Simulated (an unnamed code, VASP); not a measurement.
# NbC (Niobocarbide) in two plane-wave programs, part 2 of 2

Aim: how closely do two programs agree when they are given the same cell, functional and k mesh? The cell is taken from a series of runs on this material, whose earlier steps may have relaxed, scaled, displaced or heated it; both programs get it as it stands.

VASP 6.6.1 and the unnamed code.

So far: The starting structure; VASP: zone-centre phonons, PBEsol, pair 1; the unnamed code: zone-centre phonons, PBEsol, pair 1; Differences.

## 5. The unnamed code: zone-centre phonons, PBEsol, pair 2

Level of this step: the unnamed code beside VASP: Kohn-Sham DFT, plane waves, PBEsol (unnamed code).

Second derivatives magnify differences that forces hide, and they need a tight electronic threshold. The cell compared in this pair holds 22.91 Å³, against 22.47 Å³ for the pair before.

The cell is taken from a series of runs on this material, whose earlier steps may have relaxed, scaled, displaced or heated it; both programs get it as it stands.

The input, input.yaml:

```yaml
crystal:
  lattice:
    - [0.0, 2.2541599912, 2.2541599912]
    - [2.2541599912, 0.0, 2.2541599912]
    - [2.2541599912, 2.2541599912, 0.0]
  atoms:
    - { symbol: C, position: [0.5, 0.5, 0.5] }
    - { symbol: Nb, position: [0.0, 0.0, 0.0] }
kpoints:
  mp_grid: { grid: [16, 16, 16] }
hamiltonian:
  xc: pbesol
  pseudopotentials: { kind: paw, paw: { folder: soft_1 }, xc_functional: pbe }
scf:
  occupations: { method: methfessel_paxton, width: 0.2 }
output:
  eigenvalues: true
phonons:
  method: dfpt
```

Launch:

```
dft run input.yaml --threads 4 --pin off --max-ram 10240MiB --backend cpu --events-out ev --progress --plain --runs-dir out
```

Numbers of over 12 decimals in the logs are rounded to 6 here.

The program printed:

```text
[...]
Crystal: 2 atoms, lattice volume = 22.908 Å³
Basis set: ecut = 420 eV, 459 PW (Γ), exchange–correlation on 48×48×48 points (8 copies of the dense FFT grid, shifted against one another)
Bands: 13, of which v1, the nominal top of the filled ones, is band 9 counted from 1 (8 counted from 0)
Symmetry: 48 space group operations
k-points: 349 of 4096 (irreducible under 8 space group operations, time reversal used)
[...]
k-point 2: bands = [... 5 lower, 15.5530, 15.9472, 15.9472, 17.4450, 17.4450, 18.5784, 20.6811, 20.6811, ... 4 higher]
  k-point 348: bands = [... 5 lower, 13.6187, 13.8254, 13.8254, 19.6478, 19.6478, 21.2765, 23.1584, 23.3414, ... 4 higher]
[...]
ASR residual: 4.678e-5 → 0.000e0 eV/Å²; symmetrization residual: 2.874e-7 eV/Å²
  ASR residual per site (eV/Å²): 2.07e-5 4.68e-5
  Γ frequencies (cm⁻¹): 0.00 0.00 0.00 503.15 503.15 503.15
[...]
[key lines of the parts left out:]
SCF converged after 9 iterations
Free energy (F): -4743.383777 eV
Fermi energy:    18.139166 eV
```

The job ended after 7.7 s (4 threads of AMD EPYC 7B13 (Zen 3), shared host; peak memory 0.67 GiB).

## 6. VASP: zone-centre phonons, PBEsol, pair 2

The same cell, functional, mesh and smearing now go to VASP, with its own data sets.

The input, INCAR:

```
SYSTEM = NbC
PREC = Accurate
ENCUT = 600
EDIFF = 1E-08
NELM = 120
ISMEAR = 1
SIGMA = 0.2
LREAL = .FALSE.
ALGO = Normal
GGA = PS
NBANDS = 14
LASPH = .TRUE.
LORBIT = 11
LWAVE = .FALSE.
LCHARG = .FALSE.
ISIF = 2
IBRION = 8
GGA_COMPAT = .FALSE.
KPAR = 2
```

The input, POSCAR:

```
NbC
1.0
    0.0000000000      2.2541599912      2.2541599912
    2.2541599912      0.0000000000      2.2541599912
    2.2541599912      2.2541599912      0.0000000000
C Nb
1 1
Direct
    0.5000000000      0.5000000000      0.5000000000
    0.0000000000      0.0000000000      1.0000000000
```

The input, KPOINTS:

```
Automatic mesh
0
Gamma
16 16 16
0 0 0
```

PAW data sets: C and Nb_sv (PBE family, release 64).

Launch:

```
mpirun -np 2 vasp_std
```

The program printed:

```text
[banner, memory and clock lines left out]
running    2 mpi-ranks, on    1 nodes
[...]
[... a notice as in an earlier step ...]

 LDA part: xc-table for (Slater+PW92), standard interpolation
 POSCAR, INCAR and KPOINTS ok, starting setup
[...]
entering main loop
       N       E                     dE             d eps       ncg     rms          rms(c)
DAV:   1     0.154436595963E+03    0.15444E+03   -0.97889E+03  4060   0.136E+03
DAV:   2    -0.165243923302E+02   -0.17096E+03   -0.16231E+03  4582   0.446E+02
DAV:   3    -0.248833471265E+02   -0.83590E+01   -0.79958E+01  5874   0.848E+01
DAV:   4    -0.254275563846E+02   -0.54421E+00   -0.54337E+00  5912   0.205E+01
[...]
DAV:  13    -0.218247048681E+02    0.39913E-06   -0.91024E-07  6440   0.119E-02    0.214E-03
DAV:  14    -0.218247049118E+02   -0.43698E-07   -0.10531E-07  6134   0.412E-03    0.107E-03
DAV:  15    -0.218247049185E+02   -0.67128E-08   -0.16613E-08  3714   0.196E-03
   1 F= -.21824705E+02 E0= -.21824664E+02  d E =-.123802E-03
[...]
RMM:  11    -0.118390512599E+00   -0.13649E-06   -0.10099E-08 24513   0.238E-04    0.167E-05
RMM:  12    -0.118390458610E+00    0.53989E-07   -0.61201E-09 23402   0.118E-04    0.542E-06
RMM:  13    -0.118390465994E+00   -0.73843E-08   -0.60249E-09 24027   0.652E-05    0.284E-06
 first order change of Fermi-energy   0.14411E-03
 force on displaced ion       1 direction 1 :  -9.905   0.000   0.000
 Linear response progress:
  Degree of freedom:   2/  2
       N       E                     dE             d eps       ncg     rms          rms(c)
RMM:   1    -0.548623694371E+00   -0.54862E+00    0.51240E+00 10881   0.315E+01
RMM:   2    -0.462360630462E+00    0.86263E-01   -0.44568E-01 14880   0.553E+00    0.188E-01
RMM:   3    -0.461822177354E+00    0.53845E-03   -0.30855E-02 19341   0.147E+00    0.981E-02
RMM:   4    -0.461720510390E+00    0.10167E-03   -0.74180E-03 24192   0.505E-01    0.285E-02
[...]
RMM:  27    -0.461769445127E+00   -0.12594E-06    0.60711E-07 21402   0.335E-04    0.101E-04
RMM:  28    -0.461769581051E+00   -0.13592E-06    0.53803E-07 22841   0.294E-04    0.103E-04
RMM:  29    -0.461769579588E+00    0.14633E-08    0.66110E-07 23295   0.254E-04    0.107E-04
 first order change of Fermi-energy   0.23778E-03
 force on displaced ion       2 direction 1 :  -9.921   0.000   0.000
 Linear response finished
```

From OUTCAR (step 6):

```text
  Total       -1.7137607     -1.7137607     -1.7137607      0.0000000      0.0000000     -0.0000000
  in kB     -119.8606320   -119.8606320   -119.8606320      0.0000000      0.0000000     -0.0000000
  external PRESSURE =    -119.8606320 kB  Pullay stress =       0.0000000 kB

 POSITION                                       TOTAL-FORCE (eV/Angst)
 -----------------------------------------------------------------------------------
      2.25416      2.25416      2.25416         0.000000      0.000000      0.000000
      0.00000      0.00000      0.00000         0.000000      0.000000     -0.000000
 -----------------------------------------------------------------------------------
    total drift:                               -0.000000      0.000000      0.000000

[... 1 part as in an earlier step ...]

[... 1 further part left out ...]
```

## 7. Differences

Compared:

```tsv
quantity	unnamed code	VASP	difference
optical mode 1 to 3 (cm⁻¹)	503.1	503.3	-0.02 %
```

Modes are paired by rising frequency, not by their patterns, so a pair may set unlike modes beside each other; they are those without the splitting of longitudinal modes.

## 8. The unnamed code: zone-centre phonons, PBEsol, pair 3

Second derivatives magnify differences that forces hide, and they need a tight electronic threshold. The cell compared in this pair holds 23.35 Å³, against 22.91 Å³ for the pair before.

The cell is taken from a series of runs on this material, whose earlier steps may have relaxed, scaled, displaced or heated it; both programs get it as it stands.

input.yaml, the sections that differ from step 5:

```yaml
crystal:
  lattice:
    - [0.0, 2.2685180853, 2.2685180853]
    - [2.2685180853, 0.0, 2.2685180853]
    - [2.2685180853, 2.2685180853, 0.0]
  atoms:
    - { symbol: C, position: [0.5, 0.5, 0.5] }
    - { symbol: Nb, position: [0.0, 0.0, 0.0] }
# kpoints, hamiltonian, scf, output, phonons: as in step 5
```

Launch:

```
dft run input.yaml --threads 4 --pin off --max-ram 10240MiB --backend cpu --events-out ev --progress --plain --runs-dir out
```

The program printed:

```text
[...]
Crystal: 2 atoms, lattice volume = 23.348 Å³
Basis set: ecut = 420 eV, 459 PW (Γ), exchange–correlation on 48×48×48 points (8 copies of the dense FFT grid, shifted against one another)
Bands: 13, of which v1, the nominal top of the filled ones, is band 9 counted from 1 (8 counted from 0)
Symmetry: 48 space group operations
k-points: 349 of 4096 (irreducible under 8 space group operations, time reversal used)
[...]
k-point 2: bands = [... 5 lower, 15.2152, 15.6052, 15.6052, 17.0737, 17.0737, 18.1853, 20.2404, 20.2404, ... 4 higher]
  k-point 348: bands = [... 5 lower, 13.3069, 13.4873, 13.4873, 19.2241, 19.2241, 20.7900, 22.6298, 22.7735, ... 4 higher]
[...]
ASR residual: 3.839e-5 → 0.000e0 eV/Å²; symmetrization residual: 4.468e-7 eV/Å²
  ASR residual per site (eV/Å²): 6.90e-6 3.84e-5
  Γ frequencies (cm⁻¹): 0.00 0.00 0.00 482.68 482.68 482.68
[...]
[key lines of the parts left out:]
SCF converged after 9 iterations
Free energy (F): -4743.345080 eV
Fermi energy:    17.750828 eV
```

It took 7.8 s on 4 threads of AMD EPYC 7B13 (Zen 3), shared host; peak memory 0.68 GiB.

## 9. VASP: zone-centre phonons, PBEsol, pair 3

The same cell, functional, mesh and smearing now go to VASP, with its own data sets.

INCAR is that of step 6.

The input, POSCAR:

```
NbC
1.0
    0.0000000000      2.2685180853      2.2685180853
    2.2685180853      0.0000000000      2.2685180853
    2.2685180853      2.2685180853      0.0000000000
C Nb
1 1
Direct
    0.5000000000      0.5000000000      0.5000000000
    0.0000000000      0.0000000000      0.0000000000
```

KPOINTS is that of step 6.

Launch:

```
mpirun -np 2 vasp_std
```

The program printed:

```text
[... set-up lines as in an earlier step ...]
 entering main loop
       N       E                     dE             d eps       ncg     rms          rms(c)
DAV:   1     0.154180791986E+03    0.15418E+03   -0.97549E+03  4060   0.135E+03
DAV:   2    -0.169875733338E+02   -0.17117E+03   -0.16223E+03  4666   0.445E+02
DAV:   3    -0.248878072340E+02   -0.79002E+01   -0.75927E+01  5844   0.829E+01
DAV:   4    -0.254036548805E+02   -0.51585E+00   -0.51497E+00  5912   0.202E+01
[...]
DAV:  13    -0.217853777312E+02    0.34282E-06   -0.45255E-07  6496   0.846E-03    0.214E-03
DAV:  14    -0.217853777091E+02    0.22043E-07   -0.20762E-07  6330   0.505E-03    0.795E-04
DAV:  15    -0.217853777085E+02    0.60936E-09   -0.12401E-08  3170   0.158E-03
   1 F= -.21785378E+02 E0= -.21785337E+02  d E =-.121978E-03
 Linear response reoptimize wavefunctions to high precision
DAV:   1    -0.217853777070E+02    0.14754E-08   -0.35536E-09  5442   0.551E-04
DAV:   2    -0.217853777070E+02   -0.22737E-10   -0.15185E-10  2846   0.116E-04
 Linear response DOF=           2
 Linear response progress:
[...]
RMM:  11    -0.117962502431E+00   -0.14293E-06   -0.52121E-09 24409   0.225E-04    0.167E-05
RMM:  12    -0.117962441338E+00    0.61093E-07   -0.12507E-09 23546   0.104E-04    0.566E-06
RMM:  13    -0.117962449019E+00   -0.76809E-08   -0.10711E-09 23995   0.522E-05    0.281E-06
 first order change of Fermi-energy   0.14254E-03
 force on displaced ion       1 direction 1 :  -9.116   0.000   0.000
 Linear response progress:
  Degree of freedom:   2/  2
       N       E                     dE             d eps       ncg     rms          rms(c)
RMM:   1    -0.548382895080E+00   -0.54838E+00    0.51403E+00 10866   0.315E+01
RMM:   2    -0.464110294553E+00    0.84273E-01   -0.44523E-01 14878   0.551E+00    0.186E-01
RMM:   3    -0.463515341794E+00    0.59495E-03   -0.30856E-02 19335   0.146E+00    0.966E-02
RMM:   4    -0.463423173449E+00    0.92168E-04   -0.74998E-03 24205   0.505E-01    0.287E-02
[...]
RMM:  35    -0.463467385811E+00   -0.20614E-08    0.14079E-07 16365   0.109E-04    0.165E-05
RMM:  36    -0.463467430388E+00   -0.44577E-07    0.92980E-08 23535   0.992E-05    0.165E-05
RMM:  37    -0.463467436186E+00   -0.57985E-08    0.92868E-08 20000   0.879E-05    0.179E-05
 first order change of Fermi-energy   0.26048E-03
 force on displaced ion       2 direction 1 :  -9.119   0.000   0.000
 Linear response finished
```

OUTCAR, selected parts (step 9):

```text
  Total       -2.4628118     -2.4628118     -2.4628118     -0.0000000     -0.0000000      0.0000000
  in kB     -168.9993689   -168.9993689   -168.9993689     -0.0000000     -0.0000000      0.0000000
  external PRESSURE =    -168.9993689 kB  Pullay stress =       0.0000000 kB

 POSITION                                       TOTAL-FORCE (eV/Angst)
 -----------------------------------------------------------------------------------
      2.26852      2.26852      2.26852         0.000000     -0.000000      0.000000
      0.00000      0.00000      0.00000        -0.000000      0.000000     -0.000000
 -----------------------------------------------------------------------------------
    total drift:                               -0.000000      0.000000      0.000000

[... 1 part as in an earlier step ...]

[... 1 further part left out ...]
```

## 10. Differences

The two programs side by side:

```tsv
quantity	unnamed code	VASP	difference
optical mode 1 to 3 (cm⁻¹)	482.7	482.8	-0.02 %
```

Modes are paired by rising frequency, not by their patterns, so a pair may set unlike modes beside each other; they are those without the splitting of longitudinal modes.

## 11. What came out

| Item | Value |
| --- | --- |
| r.m.s. difference of the optical zone-centre modes, each program's sorted by frequency (zone-centre phonons, PBEsol, pair 1) | 0.079 cm⁻¹ |
| r.m.s. difference of the optical zone-centre modes, each program's sorted by frequency (zone-centre phonons, PBEsol, pair 2) | 0.12 cm⁻¹ |
| r.m.s. difference of the optical zone-centre modes, each program's sorted by frequency (zone-centre phonons, PBEsol, pair 3) | 0.11 cm⁻¹ |

The r.m.s. difference of the optical zone-centre modes, each program's sorted by frequency is 0.079 cm⁻¹ (zone-centre phonons, PBEsol, pair 1). How closely two codes agree says nothing of how well the functional describes the real material.

[Lines on the potential files, build, host, timing and source positions are cut from VASP's logs without a mark.]

[Logs are printed without paths, hosts, clocks, repeated set-up lines and the standing remarks that a program may print on its own settings, such as how far it seeks lower states.]

[Hosts, paths, dates, database ids (printed as entryN), source tags and the programs' standing remarks are cut or masked in the printed files.]

[VASP runs that did not converge can be left out without a line of their own.]
